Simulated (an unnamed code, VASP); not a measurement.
# Cr (Chromium) in two plane-wave programs, part 2 of 2

One calculation is typed for both programs; each brings its own data sets and cutoff. How far apart do they land?

VASP 6.6.1 and the unnamed code.

So far. Step 2 (unnamed code: single point, PBE with D3(BJ)): The run ends at a pressure of -15.33 GPa.

## (6) VASP: band structure, PBE with D3(BJ)

Level of this step: PBE with D3(BJ), spin-polarised from an antiferromagnetic start; plane waves and PAW (Cr_pv) (VASP).

The same path points are solved in both programs, so levels can be compared one by one.

Contents of INCAR:

```
SYSTEM = Cr
PREC = Accurate
ENCUT = 400
EDIFF = 1E-06
NELM = 100
ISMEAR = 1
SIGMA = 0.2
LREAL = .FALSE.
ALGO = Normal
GGA = PE
IVDW = 12
NBANDS = 25
ISPIN = 2
MAGMOM = 0.864 -0.864
LASPH = .TRUE.
LMAXMIX = 4
LORBIT = 11
LWAVE = .FALSE.
LCHARG = .FALSE.
KPAR = 4
```

Contents of POSCAR:

```
Cr
1.0
   -2.8251440616      2.8251440616      2.8251440616
    0.0000000000      0.0000000000      2.8251440616
    0.0000000000      2.8251440616      0.0000000000
Cr
2
Direct
    0.0000000000      0.0000000000      0.0000000000
    0.5000000000      0.0000000000      0.0000000000
```

Contents of KPOINTS:

```
Automatic mesh
0
Gamma
9 9 9
0 0 0
```

Contents of KPOINTS_OPT:

```
Line mode
16
Line-mode
Reciprocal
  0.00000000   0.00000000   0.00000000 GAMMA
 -0.50000000   0.00000000  -0.50000000 X

 -0.50000000   0.00000000  -0.50000000 X
 -1.00000000  -0.50000000  -0.50000000 M

 -1.00000000  -0.50000000  -0.50000000 M
  0.00000000   0.00000000   0.00000000 GAMMA

  0.00000000   0.00000000   0.00000000 GAMMA
 -0.50000000  -0.50000000  -0.50000000 R

 -0.50000000  -0.50000000  -0.50000000 R
 -0.50000000   0.00000000  -0.50000000 X

 -1.00000000  -0.50000000  -0.50000000 M
 -0.50000000  -0.50000000  -0.50000000 R
```

The projector-augmented-wave data sets are Cr_pv (PBE family, release 64).

Run with:

```console
mpirun -np 4 vasp_std
```

Numbers of over 12 decimals in the logs are rounded to 6 here.

The log of the run:

```text
[banner, memory and clock lines left out]
running    4 mpi-ranks, on    1 nodes
[...]
LDA part: xc-table for (Slater+PW92), standard interpolation
 POSCAR, INCAR and KPOINTS ok, starting setup
[...]
entering main loop
       N       E                     dE             d eps       ncg     rms          rms(c)
DAV:   1     0.214317544492E+03    0.21432E+03   -0.11034E+04  3524   0.995E+02
DAV:   2    -0.147397307556E+02   -0.22906E+03   -0.21936E+03  3637   0.321E+02
DAV:   3    -0.221270251670E+02   -0.73873E+01   -0.73299E+01  4255   0.681E+01
DAV:   4    -0.221807680780E+02   -0.53743E-01   -0.53650E-01  3815   0.590E+00
[...]
DAV:  15    -0.190277157716E+02   -0.69618E-05   -0.37443E-04  4281   0.978E-02    0.393E-03
DAV:  16    -0.190277181836E+02   -0.24120E-05   -0.42764E-06  3541   0.143E-02    0.250E-03
DAV:  17    -0.190277184944E+02   -0.31080E-06   -0.12697E-06  1777   0.752E-03
   1 F= -.20043232E+02 E0= -.20044183E+02  d E =0.285220E-02  mag=     0.0000
 Start KPOINTS_OPT (optional k-point list driver)
k-point batch [1-35\96]
       N       E                     dE             ncg
DAV:   1    -0.146292363141E+04   -0.23622E+05     3532
DAV:   2    -0.932403796748E+04   -0.78611E+04     3690
DAV:   3    -0.958077392360E+04   -0.25674E+03     4124
DAV:   4    -0.958266704539E+04   -0.18931E+01     3657
DAV:   5    -0.958268870818E+04   -0.21663E-01     4038
DAV:   6    -0.958268911600E+04   -0.40782E-03     3383
DAV:   7    -0.958268912517E+04   -0.91744E-05     3444
DAV:   8    -0.958268912537E+04   -0.19645E-06     2353
[...]
k-point batch [71-96\96]
       N       E                     dE             ncg
DAV:   1     0.924452890289E+04   -0.26463E+05     2656
DAV:   2     0.333215346375E+04   -0.59124E+04     2688
DAV:   3     0.313699667839E+04   -0.19516E+03     3117
DAV:   4     0.313565724709E+04   -0.13394E+01     2707
DAV:   5     0.313564458068E+04   -0.12666E-01     2869
DAV:   6     0.313564437110E+04   -0.20958E-03     2518
DAV:   7     0.313564436685E+04   -0.42511E-05     2191
DAV:   8     0.313564436674E+04   -0.11186E-06     1567
```

Parts of OUTCAR (step 6):

```text
 Edisp (eV)   -1.01551

  Total      -0.00058    -0.00058    -0.00058    -0.00000     0.00000    -0.00000
  in kB      -0.04112    -0.04112    -0.04112    -0.00000     0.00000    -0.00000
  external pressure =       -0.04 kB  Pullay stress =        0.00 kB

 POSITION                                       TOTAL-FORCE (eV/Angst)
 -----------------------------------------------------------------------------------
      0.00000      0.00000      0.00000        -0.000000      0.000000     -0.000000
     -1.41257      1.41257      1.41257         0.000000     -0.000000      0.000000
 -----------------------------------------------------------------------------------
    total drift:                               -0.000000     -0.000000      0.000000

  FREE ENERGIE OF THE ION-ELECTRON SYSTEM (eV)
  ---------------------------------------------------
  free  energy   TOTEN  =       -20.0432320999 eV

  energy  without entropy=      -20.0460842980  energy(sigma->0) =      -20.04418283

 magnetization (x)
# of ion       s       p       d       tot
------------------------------------------
    1        0.011   0.005   0.849   0.864
    2       -0.011  -0.005  -0.849  -0.864
--------------------------------------------------
tot          0.000   0.000  -0.000  -0.000

[... 3 further parts left out ...]
[key lines of the parts left out:]
E-fermi :  11.3246
```

The magnetic state follows from one typed start and may not be the lowest.

## (7) the unnamed code: band structure, PBE with D3(BJ)

The same cell, functional, mesh and smearing now go to the unnamed code, which takes its cutoff from its data sets.

The cell comes out of the VASP series on this material, whose earlier steps may have relaxed, scaled or displaced it; both programs get it as it stands.

Contents of input.yaml:

```yaml
crystal:
  lattice:
    - [-2.8251440616, 2.8251440616, 2.8251440616]
    - [0.0, 0.0, 2.8251440616]
    - [0.0, 2.8251440616, 0.0]
  atoms:
    - { symbol: Cr, position: [0.0, 0.0, 0.0], spin: 0.864 }
    - { symbol: Cr, position: [0.5, 0.0, 0.0], spin: -0.864 }
hamiltonian:
  xc: pbe
  pseudopotentials: { kind: paw }
  dispersion: d3bj
magnetization:
  spin_polarized: true
kpoints:
  mp_grid: { grid: [9, 9, 9] }
  band_path:
    path:
      - [0.0, 0.0, 0.0]
      - [-0.1, 0.0, -0.1]
      - [-0.2, 0.0, -0.2]
      - [-0.3, 0.0, -0.3]
      - [-0.43333, 0.0, -0.43333]
      - [-0.5, 0.0, -0.5]
      - [-0.6, -0.1, -0.5]
      - [-0.7, -0.2, -0.5]
      - [-0.83333, -0.33333, -0.5]
      - [-0.93333, -0.43333, -0.5]
      - [-1.0, -0.5, -0.5]
      - [-0.73333, -0.36667, -0.36667]
      - [-0.53333, -0.26667, -0.26667]
      - [-0.33333, -0.16667, -0.16667]
      - [-0.13333, -0.06667, -0.06667]
      - [-0.03333, -0.03333, -0.03333]
      - [-0.13333, -0.13333, -0.13333]
      - [-0.23333, -0.23333, -0.23333]
      - [-0.33333, -0.33333, -0.33333]
      - [-0.46667, -0.46667, -0.46667]
      - [-0.5, -0.46667, -0.5]
      - [-0.5, -0.36667, -0.5]
      - [-0.5, -0.23333, -0.5]
      - [-0.5, -0.13333, -0.5]
      - [-0.5, -0.03333, -0.5]
      - [-0.96667, -0.5, -0.5]
      - [-0.83333, -0.5, -0.5]
      - [-0.73333, -0.5, -0.5]
      - [-0.63333, -0.5, -0.5]
      - [-0.5, -0.5, -0.5]
    npoints: 1
scf:
  occupations: { method: methfessel_paxton, width: 0.2 }
  n_extra_bands: 9
output:
  forces: true
  stress: true
  eigenvalues: true
```

Run with:

```console
dft run input.yaml --threads 2 --pin off --max-ram 4608MiB --backend cpu --events-out ev --progress --plain --runs-dir out
```

The log of the run:

```text
[...]
Crystal: 2 atoms, lattice volume = 22.549 Å³
Basis set: ecut = 420 eV, 461 PW (Γ), exchange–correlation on 72×40×40 points (8 copies of the dense FFT grid, shifted against one another)
Bands: 23, of which v1, the nominal top of the filled ones, is band 14 counted from 1 (13 counted from 0)
Symmetry: 48 space group operations
[...]
k-point 1 ↑: bands = [... 10 lower, 15.8562, 18.8564, 19.0057, 19.4163, 21.0525, 21.2809, 21.7926, 21.9828, ... 5 higher]
  k-point 2 ↑: bands = [... 10 lower, 16.7959, 18.3585, 18.7491, 19.7504, 20.6914, 20.7471, 20.9219, 21.3526, ... 5 higher]
  k-point 34 ↓: bands = [... 10 lower, 17.6014, 18.7229, 19.2132, 19.2132, 20.1258, 20.1258, 20.2447, 21.3171, ... 5 higher]
[key lines of the parts left out:]
SCF converged after 18 iterations
Magnetization: 0.0000 μB (14.0000 up, 14.0000 down)
Free energy (F): -6756.482470 eV
Fermi energy:    19.994149 eV
P = ⅓ Tr σ = 1.8584 GPa (18.584 kbar)
```

Wall time 5 s (2 threads of Arm Neoverse N1, shared host); peak memory 0.31 GiB.

## (8) Differences

What differs besides the data sets and the points named for the pairs above, as far as they apply: the data sets hold 28 valence electrons in the unnamed code (default PAW (the set named soft_2) files) and 24 in VASP; site moments are counted in spheres of each program's own size. Total energies have different zeros and are not compared.

Both answers:

```tsv
quantity	unnamed code	VASP	difference
pressure (GPa)	1.86	0.00	+1.86
moment on Cr1 (μB)	0.78	0.86	-0.08
moment on Cr2 (μB)	-0.78	-0.86	+0.08
```

The unnamed code's pressure holds a Pulay correction of 0.10 GPa; VASP's holds none.

## (9) Looking for the cause

The difference is large enough to ask for its cause, so further runs change the set-up of one program at a time, as the table lists.

```tsv
run	difference in pressure (GPa)
as above	1.9
The unnamed code's all-electron LAPW method	1.8
The unnamed code's larger PAW set (cutoff 1070 eV)	1.8
norm-conserving potentials (cutoff 1279 eV)	1.7
```

Wall times of the further runs, in the table's order: the unnamed code 22 s, the unnamed code 12 s and the unnamed code 9.1 s, on 2 threads of Arm Neoverse N1, shared host.

## (10) Summary of results

```
difference in pressure (single point, PBE with D3(BJ))   : 1.9 GPa
difference in pressure (band structure, PBE with D3(BJ)) : 1.9 GPa
```

What this shows: The difference in pressure is 1.9 GPa (single point, PBE with D3(BJ)), beyond the 1 GPa picked in this series as the mark of a large difference. For single point, PBE with D3(BJ): no further run halves the difference in pressure; only the unnamed code's side was varied, and the unnamed code's runs with other potentials lie closer to each other than to VASP, which for this quantity points to VASP's side; this was not tested here. The all-electron run, which needs no data set, lies 1.8 GPa from VASP and 0.11 GPa from the unnamed code's PAW result, so it sides with the unnamed code. For band structure, PBE with D3(BJ): no further run halves the difference in pressure; only the unnamed code's side was varied, and the unnamed code's runs with other potentials lie closer to each other than to VASP, which for this quantity points to VASP's side; this was not tested here. The all-electron run, which needs no data set, lies 1.8 GPa from VASP and 0.032 GPa from the unnamed code's PAW result, so it sides with the unnamed code. How closely two codes agree says nothing of how well the functional describes the real material.

[Lines on the potential files, build, host, timing and source positions are cut from VASP's logs without a mark.]

[Logs are printed without paths, hosts, clocks, repeated set-up lines and the standing remarks that a program may print on its own settings, such as how far it seeks lower states.]

[Hosts, paths, dates, database ids (printed as entryN), source tags and the programs' standing remarks are cut or masked in the printed files.]
